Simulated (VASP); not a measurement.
# InAg3 (P-6m2) in VASP: single point with r2SCAN

Aim: the single point of InAg3 with r2SCAN.

All numbers are computed with VASP 6.6.1; they aren't measurements. Logs are shortened: lines on timing, memory, paths and dates and some standing lists are left out, and cuts for length are marked.

**1. The cell of the first run**

It takes space group P-6m2 (No. 187, hexagonal). Conventional cell: a = 3.086 Å, b = 3.086 Å, c = 9.473 Å, α = 90.00°, β = 90.00°, γ = 120.00°. Within 3.9 Å of In (site symmetry -6m2) lie 6 Ag at 2.99 Å and 6 In at 3.09 Å. Within 3.9 Å of Ag (site symmetry -6m2) lie 12 Ag at 2.94 to 3.09 Å. Within 3.9 Å of Ag (site symmetry 3m) lie 9 Ag at 2.94 to 3.09 Å and 3 In at 2.99 Å.

**2. Single point, r2SCAN**

File POSCAR:

```
InAg3
1.0
    3.0855157900      0.0000000000      0.0000000000
   -1.5427579000      2.6721350600      0.0000000000
    0.0000000000      0.0000000000      9.4732590000
In Ag
1 3
Direct
    0.0000000000      0.0000000000      0.0000000000
    0.0000000000      0.0000000000      0.5000000000
    0.3333333300      0.6666666700      0.2531950000
    0.3333333300      0.6666666700      0.7468050000
```

File INCAR.step1:

```
SYSTEM = InAg3
PREC     = Accurate       ! precision mode
ENCUT    = 520            ! plane-wave cutoff, eV
ISMEAR   = -1             ! smearing method
SIGMA    = 0.05           ! smearing width, eV
LREAL    = .False.        ! projectors in reciprocal space
LASPH    = .True.         ! aspherical terms in the spheres
NELM     = 60             ! most SCF steps
NBANDS   = 31             ! bands
GGA      = PE             ! functional
ALGO     = Normal         ! electronic algorithm
EDIFF    = 1E-4           ! SCF threshold, eV
LWAVE    = .True.         ! write WAVECAR
LCHARG   = .False.        ! write CHGCAR
```

File INCAR.step2:

```
SYSTEM = InAg3
PREC     = Accurate       ! precision mode
ENCUT    = 520            ! plane-wave cutoff, eV
EDIFF    = 1E-6           ! SCF threshold, eV
ISMEAR   = -1             ! smearing method
SIGMA    = 0.05           ! smearing width, eV
LREAL    = .False.        ! projectors in reciprocal space
LASPH    = .True.         ! aspherical terms in the spheres
NELM     = 60             ! most SCF steps
ALGO     = Normal         ! electronic algorithm
ISIF     = 2              ! what is computed and relaxed
LWAVE    = .False.        ! write WAVECAR
LCHARG   = .True.         ! write CHGCAR
METAGGA  = R2SCAN         ! meta-GGA
LMIXTAU  = .True.       
LELF     = .True.         ! ELF
LVHAR    = .True.       
NBANDS   = 31             ! bands
ISTART   = 1
```

File KPOINTS:

```
Automatic mesh
0
Gamma
  8 8 3
  0 0 0
```

Potentials or basis: VASP PAW PBE potentials, release 64 (In_d, Ag).

Started as:

```
cat potpaw_PBE.64/In_d/POTCAR potpaw_PBE.64/Ag/POTCAR > POTCAR
cp INCAR.step1 INCAR
mpirun -np 1 vasp_std > vasp.out
cp INCAR.step2 INCAR
mpirun -np 1 vasp_std > vasp.out
```

OUTCAR:

```text
SYSTEM = InAg3
   PREC = Accurate
   ENCUT = 520
   EDIFF = 1E-6
   ISMEAR = -1
   LREAL = .False.
   LASPH = .True.
   NELM = 60
   ISIF = 2
   METAGGA = R2SCAN
   ISTART = 1

 ion  position               nearest neighbor table
   1  0.000  0.000  0.000-   3 2.99   4 2.99   3 2.99   4 2.99   3 2.99   4 2.99
   2  0.000  0.000  0.500-   3 2.94   4 2.94   3 2.94   4 2.94   3 2.94   4 2.94
   3  0.333  0.667  0.253-   2 2.94   2 2.94   2 2.94   1 2.99   1 2.99   1 2.99
   4  0.333  0.667  0.747-   2 2.94   2 2.94   2 2.94   1 2.99   1 2.99   1 2.99

  LATTYP: Found a hexagonal cell.
 ALAT       =     3.0855157900
 C/A-ratio  =     3.0702351389

  Lattice vectors:

 A1 = (   3.0855157900,   0.0000000000,   0.0000000000)
 A2 = (  -1.5427579000,   2.6721350600,   0.0000000000)
 A3 = (   0.0000000000,   0.0000000000,   9.4732590000)

Analysis of symmetry for initial positions (statically):
=====================================================================
 Subroutine PRICEL returns:
 Original cell was already a primitive cell.

 Routine SETGRP: Setting up the symmetry group for a
 hexagonal supercell.

 Subroutine GETGRP returns: Found 12 space group operations
 (whereof 12 operations were pure point group operations)
 out of a pool of 24 trial point group operations.

The static configuration has the point symmetry D_3h.

Analysis of symmetry for dynamics (positions and initial velocities):
=====================================================================
 Subroutine PRICEL returns:
 Original cell was already a primitive cell.

 Routine SETGRP: Setting up the symmetry group for a
 hexagonal supercell.

 Subroutine GETGRP returns: Found 12 space group operations
 (whereof 12 operations were pure point group operations)
 out of a pool of 24 trial point group operations.

The dynamic configuration has the point symmetry D_3h.

 Subroutine INISYM returns: Found 12 space group operations
 (whereof 12 operations are pure point group operations),
 and found     1 'primitive' translations

----------------------------------------------------------------------------------------

                                     Primitive cell

  volume of cell :      78.1062

  direct lattice vectors                    reciprocal lattice vectors
     3.085515790  0.000000000  0.000000000     0.324094922  0.187116291  0.000000000
    -1.542757900  2.672135060  0.000000000     0.000000000  0.374232581  0.000000000
     0.000000000  0.000000000  9.473259000     0.000000000  0.000000000  0.105560293

  length of vectors
     3.085515790  3.085515794  9.473259000     0.374232581  0.374232581  0.105560293

  position of ions in fractional coordinates (direct lattice)
     0.000000000  0.000000000  0.000000000
     0.000000000  0.000000000  0.500000000
     0.333333330  0.666666670  0.253195000
     0.333333330  0.666666670  0.746805000

  ion indices of the primitive-cell ions
   primitive index   ion index
                 1           1
                 2           2
                 3           3
                 4           4

----------------------------------------------------------------------------------------

 KPOINTS: Automatic mesh

Automatic generation of k-mesh.
 Grid dimensions read from file:
 generate k-points for:    8    8    3

 Generating k-lattice:

  Cartesian coordinates                     Fractional coordinates (reciprocal lattice)
     0.040511865  0.023389536  0.000000000     0.125000000  0.000000000  0.000000000
     0.000000000  0.046779073  0.000000000     0.000000000  0.125000000  0.000000000
     0.000000000  0.000000000  0.035186764     0.000000000  0.000000000  0.333333333

  Length of vectors
     0.046779073  0.046779073  0.035186764

  Shift w.r.t. Gamma in fractional coordinates (k-lattice)
     0.000000000  0.000000000  0.000000000

 Subroutine IBZKPT returns following result:
 ===========================================

 Found     20 irreducible k-points:

 Following reciprocal coordinates:
            Coordinates               Weight
  0.000000  0.000000  0.000000      1.000000
  0.125000  0.000000  0.000000      6.000000
  0.250000  0.000000  0.000000      6.000000
  0.375000  0.000000  0.000000      6.000000
  0.500000  0.000000  0.000000      3.000000
  0.125000  0.125000  0.000000      6.000000
[... 12 lines left out ...]
  0.250000  0.250000  0.333333     12.000000
  0.375000  0.250000  0.333333     12.000000
   k-points           NKPTS =     20   k-points in BZ     NKDIM =     20   number of bands    NBANDS=     31
   number of dos      NEDOS =    301   number of ions     NIONS =      4
   total plane-waves  NPLWV =  40320
   dimension x,y,z NGX =    24 NGY =   24 NGZ =   70
   dimension x,y,z NGXF=    48 NGYF=   48 NGZF=  140
   ions per type =               1   3
   NGX,Y,Z   is equivalent  to a cutoff of  12.93, 12.93, 12.28 a.u.
   NGXF,Y,Z  is equivalent  to a cutoff of  25.86, 25.86, 24.57 a.u.
 SYSTEM =  InAg3
   PREC   = accura    normal or accurate (medium, high low for compatibility)
   ISTART =      1    job   : 0-new  1-cont  2-samecut
   ICHARG =      0    charge: 1-file 2-atom 10-const
   ISPIN  =      1    spin polarized calculation?
   LNONCOLLINEAR =      F non collinear calculations
   LSORBIT =      F    spin-orbit coupling
   LASPH  =      T    aspherical Exc in radial PAW
   ENCUT  =  520.0 eV  38.22 Ry    6.18 a.u.   5.74  5.74 17.61*2*pi/ulx,y,z
   NELM   =     60;   NELMIN=  2; NELMDL=  0     # of ELM steps
   EDIFF  = 0.1E-05   stopping-criterion for ELM
   LREAL  =      F    real-space projection
   EDIFFG = 0.1E-04   stopping-criterion for IOM
   NSW    =      0    number of steps for IOM
   IBRION =     -1    ionic relax: 0-MD 1-quasi-New 2-CG
   NFREE  =      0    steps in history (QN), initial steepest desc. (CG)
   ISIF   =      2    stress and relaxation
   ISYM   =      2    0-nonsym 1-usesym 2-fastsym
   POTIM  = 0.5000    time-step for ionic-motion
   TEBEG  =    0.0;   TEEND  =   0.0 temperature during run
   PSTRESS=    0.0 pullay stress
   NELECT =      46.0000    total number of electrons
   NUPDOWN=      -1.0000    fix difference up-down
   EMIN   =  10.00;   EMAX   =-10.00  energy-range for DOS
   EFERMI =   0.00;   METHOD = LEGACY
   ISMEAR =    -1;   SIGMA  =   0.05  broadening in eV -4-tet -1-fermi 0-gaus
   EFERMI_NEDOS =   21; number of points for ismear=-14 and -15
   IALGO  =     38    algorithm
   IMIX   =      4    mixing-type and parameters
     AMIX     =   0.40;   BMIX     =  1.00
     AMIX_MAG =   1.60;   BMIX_MAG =  1.00
  volume/ion in A,a.u.               =      19.53       131.77
  Fermi-wavevector in a.u.,A,eV,Ry     =   1.372247  2.593171 25.620606  1.883061
  Thomas-Fermi vector in A             =   2.497871
   LORBIT       =      0    0 simple, 1 ext, 2 COOP (PROOUT), +10 PAW based schemes
   METAGGA = R2SCAN    functional components
   LHFCALC =     F    Hartree Fock is set to
   AEXX    =    0.0000 exact exchange contribution
   IVDW    =     0    specifies the selected vdW correction
   LEPSILON=     F    determine dielectric tensor
   LRPA    =     F    only Hartree local field effects (RPA)
 non-spin polarized calculation
  energy-cutoff  :      520.00
  volume of cell :       78.11
 maximum number of plane-waves:      2122
 NGX is ok and might be reduce to    24
   NGX = 11   NGY = 11   NGZ = 35

 number of electron      46.0000018 magnetization

 Free energy of the ion-electron system (eV)
  ---------------------------------------------------
  ext. energy  EPLUGINS =         0.00000000
  ---------------------------------------------------
  free energy    TOTEN  =       -86.56635446 eV

  energy without entropy =      -86.55636966  energy(sigma->0) =      -86.56136206

 E-fermi :   7.7764     XC(G=0): -12.2782

 val. band max:        7.7668334553   @ k =   0.2500   0.0000   0.3333
 cond. band min:       7.8449444722   @ k =   0.5000   0.0000   0.0000
 fundamental gap:      0.0781110169
 Fermi energy:         7.7764437258

 k-point     1 :       0.0000    0.0000    0.0000
  band No.  band energies     occupation
      1      -7.7118      2.00000
      2      -7.6173      2.00000
      3      -7.6173      2.00000
      4      -7.2399      2.00000
      5      -7.2398      2.00000
      6      -2.0235      2.00000
[... 23 lines left out ...]
     30      20.9892      0.00000
     31      22.7613      0.00000

 k-point     2 :       0.1250    0.0000    0.0000
  band No.  band energies     occupation
      1      -7.6859      2.00000
      2      -7.6084      2.00000
      3      -7.5398      2.00000
      4      -7.3002      2.00000
      5      -7.2519      2.00000
      6      -1.6844      2.00000
[... 23 lines left out ...]
     30      20.3556      0.00000
     31      20.9672      0.00000

 k-point     3 :       0.2500    0.0000    0.0000
  band No.  band energies     occupation
      1      -7.7708      2.00000
      2      -7.4512      2.00000
      3      -7.4394      2.00000
      4      -7.3478      2.00000
      5      -7.2809      2.00000
      6      -0.6668      2.00000
[... 23 lines left out ...]
     30      19.2628      0.00000
     31      19.2918      0.00000

 k-point     4 :       0.3750    0.0000    0.0000
  band No.  band energies     occupation
      1      -7.8686      2.00000
      2      -7.5707      2.00000
      3      -7.3098      2.00000
      4      -7.2966      2.00000
      5      -7.1483      2.00000
      6       0.8702      2.00000
[... 499 lines left out ...]
     30      15.9494      0.00000
     31      16.5512      0.00000

 k-point    19 :       0.2500    0.2500    0.3333
  band No.  band energies     occupation
      1      -7.6338      2.00000
      2      -7.5503      2.00000
      3      -7.4265      2.00000
      4      -7.3975      2.00000
      5      -7.1763      2.00000
      6       1.5950      2.00000
[... 23 lines left out ...]
     30      15.3907      0.00000
     31      15.4842      0.00000

 k-point    20 :       0.3750    0.2500    0.3333
  band No.  band energies     occupation
      1      -7.5947      2.00000
      2      -7.5502      2.00000
      3      -7.4438      2.00000
      4      -7.3093      2.00000
      5      -7.2703      2.00000
      6       2.1113      2.00000
[... 23 lines left out ...]
     30      13.8218      0.00000
     31      14.8875      0.00000

------------------------ aborting loop because EDIFF is reached ----------------------------------------

  FORCE on cell =-STRESS in cart. coord.  units (eV):
  Direction    XX          YY          ZZ          XY          YZ          ZX
  --------------------------------------------------------------------------------------
  -------------------------------------------------------------------------------------
  Total       -1.3318780     -1.3318780     -1.6076653      0.0000000      0.0000000     -0.0000000
  in kB      -27.3205505    -27.3205505    -32.9777197      0.0000001      0.0000000     -0.0000000
  external PRESSURE =     -29.2062736 kB  Pullay stress =       0.0000000 kB

 VOLUME and BASIS-vectors are now :
 -----------------------------------------------------------------------------
  energy-cutoff  :      520.00
  volume of cell :       78.11
      direct lattice vectors                 reciprocal lattice vectors
     3.085515790  0.000000000  0.000000000     0.324094922  0.187116291  0.000000000
    -1.542757900  2.672135060  0.000000000     0.000000000  0.374232581  0.000000000
     0.000000000  0.000000000  9.473259000     0.000000000  0.000000000  0.105560293

 POSITION                                       TOTAL-FORCE (eV/Angst)
 -----------------------------------------------------------------------------------
      0.00000      0.00000      0.00000         0.000000      0.000000      0.000000
      0.00000      0.00000      4.73663         0.000000      0.000000      0.000000
     -0.00000      1.78142      2.39858        -0.000000      0.000000      0.188898
     -0.00000      1.78142      7.07468        -0.000000      0.000000     -0.188898
 -----------------------------------------------------------------------------------
    total drift:                                0.000009     -0.000005      0.000000

  FREE ENERGIE OF THE ION-ELECTRON SYSTEM (eV)
  ---------------------------------------------------
  free  energy   TOTEN  =       -86.5663544562 eV

  energy  without entropy=      -86.5563696608  energy(sigma->0) =      -86.56136206
```

Wall time 1.8 min (1 thread of Intel Xeon 6975P-C, shared host); peak memory 0.22 GiB.

What came out:

- Free energy: -86.5664 eV
- Pressure: -2.9 GPa
- Largest force: 0.189 eV/Å
- Band gap on the k mesh: zero (band 23 reaches 9.22 eV, above the bottom of band 24 at 5.68 eV)

Forces on the atoms (eV/Å):
```
In   0.000  0.000  0.000
Ag   0.000  0.000  0.000
Ag   0.000  0.000  0.189
Ag   0.000  0.000 -0.189
```

Stress tensor (GPa, compression positive):
```
-2.73  0.00  0.00
 0.00 -2.73  0.00
 0.00  0.00 -3.30
```

Levels at points of the mesh, in eV from the Fermi level:
| k point | band 19 | band 20 | band 21 | band 22 | band 23 | band 24 | band 25 | band 26 | band 27 | band 28 |
| --- | --- | --- | --- | --- | --- | --- | --- | --- | --- | --- |
| (0.00, 0.00, 0.00) | -4.20 | -3.80 | -3.80 | -3.36 | -3.36 | -0.73 | 2.12 | 10.42 | 10.43 | 12.70 |
| (0.50, 0.00, 0.00) | -3.31 | -3.11 | -2.41 | -2.16 | 0.07 | 0.74 | 2.05 | 2.65 | 5.77 | 6.16 |

Caveat: the PAW data sets were made with another functional, which shifts forces and pressure a little; spin-orbit coupling is left out, which moves the levels of the heavy elements.
